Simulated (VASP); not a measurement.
# Absorption of Li3BrO from time-dependent hybrids, part 2 of 5

Wanted: excitation energies of Li3BrO by functional. The cell has space group Pm-3m, a computed entry that need not be the common form of this compound. The start is a computed cell from the Materials Project.

VASP 6.6.1, plane waves and PAW; the level of theory is named at each step.

So far. Step 2 (Relaxation): The forces stay under 1e-4 eV/Å. Step 4 (Empty bands, functional LDA): WAVECAR now holds 28 bands for 22 electrons. Its independent-particle dielectric tensor has xx, yy, zz = 3.9, 3.9, 3.9 on this mesh, which isn't tested for convergence in mesh or bands and lacks local fields.

### 5. Casida equation on LDA

This step: time-dependent LDA, Casida form; plane waves and PAW (Br, O, Li_sv) (VASP 6.6.1).

The Casida equation, in the Tamm-Dancoff approximation (ANTIRES = 0), couples the pairs by a local exchange-correlation kernel; a semilocal kernel is short-ranged.

INCAR reads:

```
SYSTEM = Li3BrO
PREC = Accurate
ENCUT = 530
ISMEAR = 0
SIGMA = 0.01
LREAL = .FALSE.
GGA = CA
NBANDS = 28
ALGO = TDHF
NBANDSO = 6
NBANDSV = 6
OMEGAMAX = 25
NEDOS = 1000
CSHIFT = 0.1
PRECFOCK = Fast
LWAVE = .FALSE.
LCHARG = .FALSE.
ANTIRES = 0
LFXC = .TRUE.
LADDER = .FALSE.
```

POSCAR reads:

```
Li3BrO
1.0
    3.9486430000      0.0000000000      0.0000000000
    0.0000000000      3.9486430000      0.0000000000
    0.0000000000      0.0000000000      3.9486430000
Br O Li
1 1 3
Direct
    0.5000000000      0.5000000000      0.5000000000
    0.0000000000      0.0000000000      0.0000000000
    0.5000000000      0.0000000000      0.0000000000
    0.0000000000      0.0000000000      0.5000000000
    0.0000000000      0.5000000000      0.0000000000
```

KPOINTS reads:

```
Automatic mesh
0
Gamma
4 4 4
0 0 0
```

PAW data sets: Br, O and Li_sv (PBE family, release 64).

The run is started by

```sh
$ mpirun -np 4 vasp_std
```

Log:

```text
[banner, memory and clock lines left out]
running    4 mpi-ranks, on    1 nodes
 distrk:  each k-point on    4 cores,    1 groups
 distr:  one band on    1 cores,    4 groups

 POSCAR found type information on POSCAR BrO Li
 POSCAR found :  3 types and       5 ions
|                                                                             |
|               ----> ADVICE to this user running VASP <----                  |
|                                                                             |
|     You enforced a specific xc type in the INCAR file but a different       |
|     [... a line on the potential file left out ...]
|     I HOPE YOU KNOW WHAT YOU ARE DOING!                                     |
|                                                                             |

|                                                                             |
|           W    W    AA    RRRRR   N    N  II  N    N   GGGG   !!!           |
|           W    W   A  A   R    R  NN   N  II  NN   N  G    G  !!!           |
|           W    W  A    A  R    R  N N  N  II  N N  N  G       !!!           |
|           W WW W  AAAAAA  RRRRR   N  N N  II  N  N N  G  GGG   !            |
|           WW  WW  A    A  R   R   N   NN  II  N   NN  G    G                |
|           W    W  A    A  R    R  N    N  II  N    N   GGGG   !!!           |
|                                                                             |
|     The default for ENCUTGWSOFT is different in this version of VASP.       |
|     please manually set ENCUTGWSOFT =353.333 in the INCAR file.             |
|                                                                             |

 LDA part: xc-table for (Slater(with rela. corr.)+CA(PZ))
 , standard interpolation
 found WAVECAR, reading the header
 POSCAR, INCAR and KPOINTS ok, starting setup
 FFT: planning ... GRIDC
 FFT: planning ... GRID_SOFT
 FFT: planning ... GRID
 reading WAVECAR
 the WAVECAR file was read successfully
 initial charge from wavefunction
 available memory per node:     66.67 GB, setting MAXMEM to     68265

 The Fermi energy was updated, please check that it is located mid-gap
 values below the HOMO (VB) or above the LUMO (CB) will cause erroneous energies
 E-fermi :   3.8684

 the WAVEDER file was read successfully
 responsefunction array rank=     952
 LDA part: xc-table for (Slater(with rela. corr.)+CA(PZ))
 , standard interpolation

 min. memory requirement per mpi rank     83.1 MB, per node    332.5 MB

 Doing            0  frequencies on each core in blocks of            0
 parallelization over k-points
 Using distributed matrix
 Using distributed eigensolver
 allocating two-electron 4 orbital integral table    6    6    6    6
 BSE setting up matrix
 available memory per node:     66.69 GB, setting MAXMEM to     68289
 Calculate matrix elements of the BSE Hamiltonian:
 Workload is divided into blocks of two-electron 4 orbital integrals computed in
  parallel.
 Each block/integral has dimensions  of (   6,   6,   6,   6) orbitals
 Total number of blocks/integrals:                 2080
 Number of spins:                                     1
 Number of kpoints:                                  64
 Spin channel:                                        1
  Number of blocks of unoccupied bands:               1
  Number of blocks of occupied bands:                 1
 Number of rows/columns of blocks:                   64

                                                        Time (sec)
               Integrals                 Ranks       Real         CPU
  [         1 -        256/      2080]     4         0.44        0.00
  [       257 -        512/      2080]     4         0.84        0.00
  [       513 -        768/      2080]     4         1.07        0.00
  [       769 -       1024/      2080]     4         1.32        0.00
  [      1025 -       1280/      2080]     4         1.54        0.00
  [      1281 -       1536/      2080]     4         1.79        0.00
  [      1537 -       1792/      2080]     4         2.03        0.00
  [      1793 -       2048/      2080]     4         2.30        0.00
  [      2049 -       2080/      2080]     4         2.35        0.00

 BSE redistributing all elements
 BSE diagonalizing matrix PDSYEVX_ZHEEVX_DESC
 BSE calculating oscillator strength
```

Run time: 5.8 s. Hardware: 4 MPI ranks of Intel Xeon 6975P-C (Granite Rapids), shared host; peak memory 0.88 GiB.

Parts of OUTCAR (step 5):

```text
   k-points           NKPTS =     10   k-points in BZ     NKDIM =     64   number of bands    NBANDS=     28

   NELECT =      22.0000    total number of electrons

 E-fermi :   3.8684

[... 7 parts as in an earlier step ...]

[... 2 further parts left out ...]
```

Numbers from this step:

| Property | Result |
| --- | --- |
| lowest excitation | 4.235 eV |

The imaginary dielectric function, xx has structure finer than the step of the table below, so its rows give means over 0.5 eV, whole bins alone (the curve runs from 0 to 25 eV). Peaks (eV: height): 5.38: 4.28, 6.06: 7.62, 6.93: 11.1, 8.01: 6.47, 8.51: 5.26, 13.26: 14.6.

From 6 filled and 6 empty bands alone, without any pair above OMEGAMAX = 25 eV, so strength is missing wherever others contribute; lines are broadened by CSHIFT, which also makes the tail under the first line. Table of imaginary dielectric function, xx by photon energy; means over each step:

| photon energy (eV) | imaginary dielectric function, xx |
| --- | --- |
| 0.5 | 0.00484 |
| 1.0 | 0.0100 |
| 1.5 | 0.0161 |
| 2.0 | 0.0238 |
| 2.5 | 0.0345 |
| 3.0 | 0.0517 |
| 3.5 | 0.0901 |
| 4.0 | 0.486 |
| 4.5 | 0.608 |
| 5.0 | 1.21 |
| 5.5 | 2.67 |
| 6.0 | 4.65 |
| 6.5 | 4.72 |
| 7.0 | 7.88 |
| 7.5 | 4.81 |
| 8.0 | 5.54 |
| 8.5 | 3.95 |
| 9.0 | 2.57 |
| 9.5 | 2.88 |
| 10.0 | 1.50 |
| 10.5 | 1.91 |
| 11.0 | 2.37 |
| 11.5 | 1.48 |
| 12.0 | 1.09 |
| 12.5 | 0.786 |
| 13.0 | 5.59 |
| 13.5 | 5.73 |
| 14.0 | 0.768 |
| 14.5 | 0.304 |
| 15.0 | 0.100 |
| 15.5 | 0.0613 |
| 16.0 | 0.0429 |
| 16.5 | 0.0322 |
| 17.0 | 0.0253 |
| 17.5 | 0.0206 |
| 18.0 | 0.0171 |
| 18.5 | 0.0145 |
| 19.0 | 0.0124 |
| 19.5 | 0.0108 |
| 20.0 | 0.00942 |
| 20.5 | 0.00837 |
| 21.0 | 0.00746 |
| 21.5 | 0.00668 |
| 22.0 | 0.00602 |
| 22.5 | 0.00545 |
| 23.0 | 0.00496 |
| 23.5 | 0.00453 |
| 24.0 | 0.00416 |
| 24.5 | 0.00382 |

The lowest excitation lies at 4.235 eV, +0 meV against the direct gap of these orbitals. It is dark; the first state with over 2 % of the strongest strength among the lowest 40 lies at 4.240 eV. No second mesh in this session tests these energies, peaks and heights.

[end of part 2 of 5]

[Lines on the potential files, build, host, timing and source positions are cut from VASP's logs without a mark.]

[Logs are printed without paths, hosts, clocks, repeated set-up lines and the standing remarks that a program may print on its own settings, such as how far it seeks lower states.]

[Hosts, paths, dates, database ids (printed as entryN), source tags and the programs' standing remarks are cut or masked in the printed files.]

[Pressures printed for these runs are not shown converged in the cutoff: they can be off by several GPa and have the wrong sign.]

[In band tables of VASP the shares of atoms and orbitals are scaled to a sum of 1 inside the atoms' spheres.]
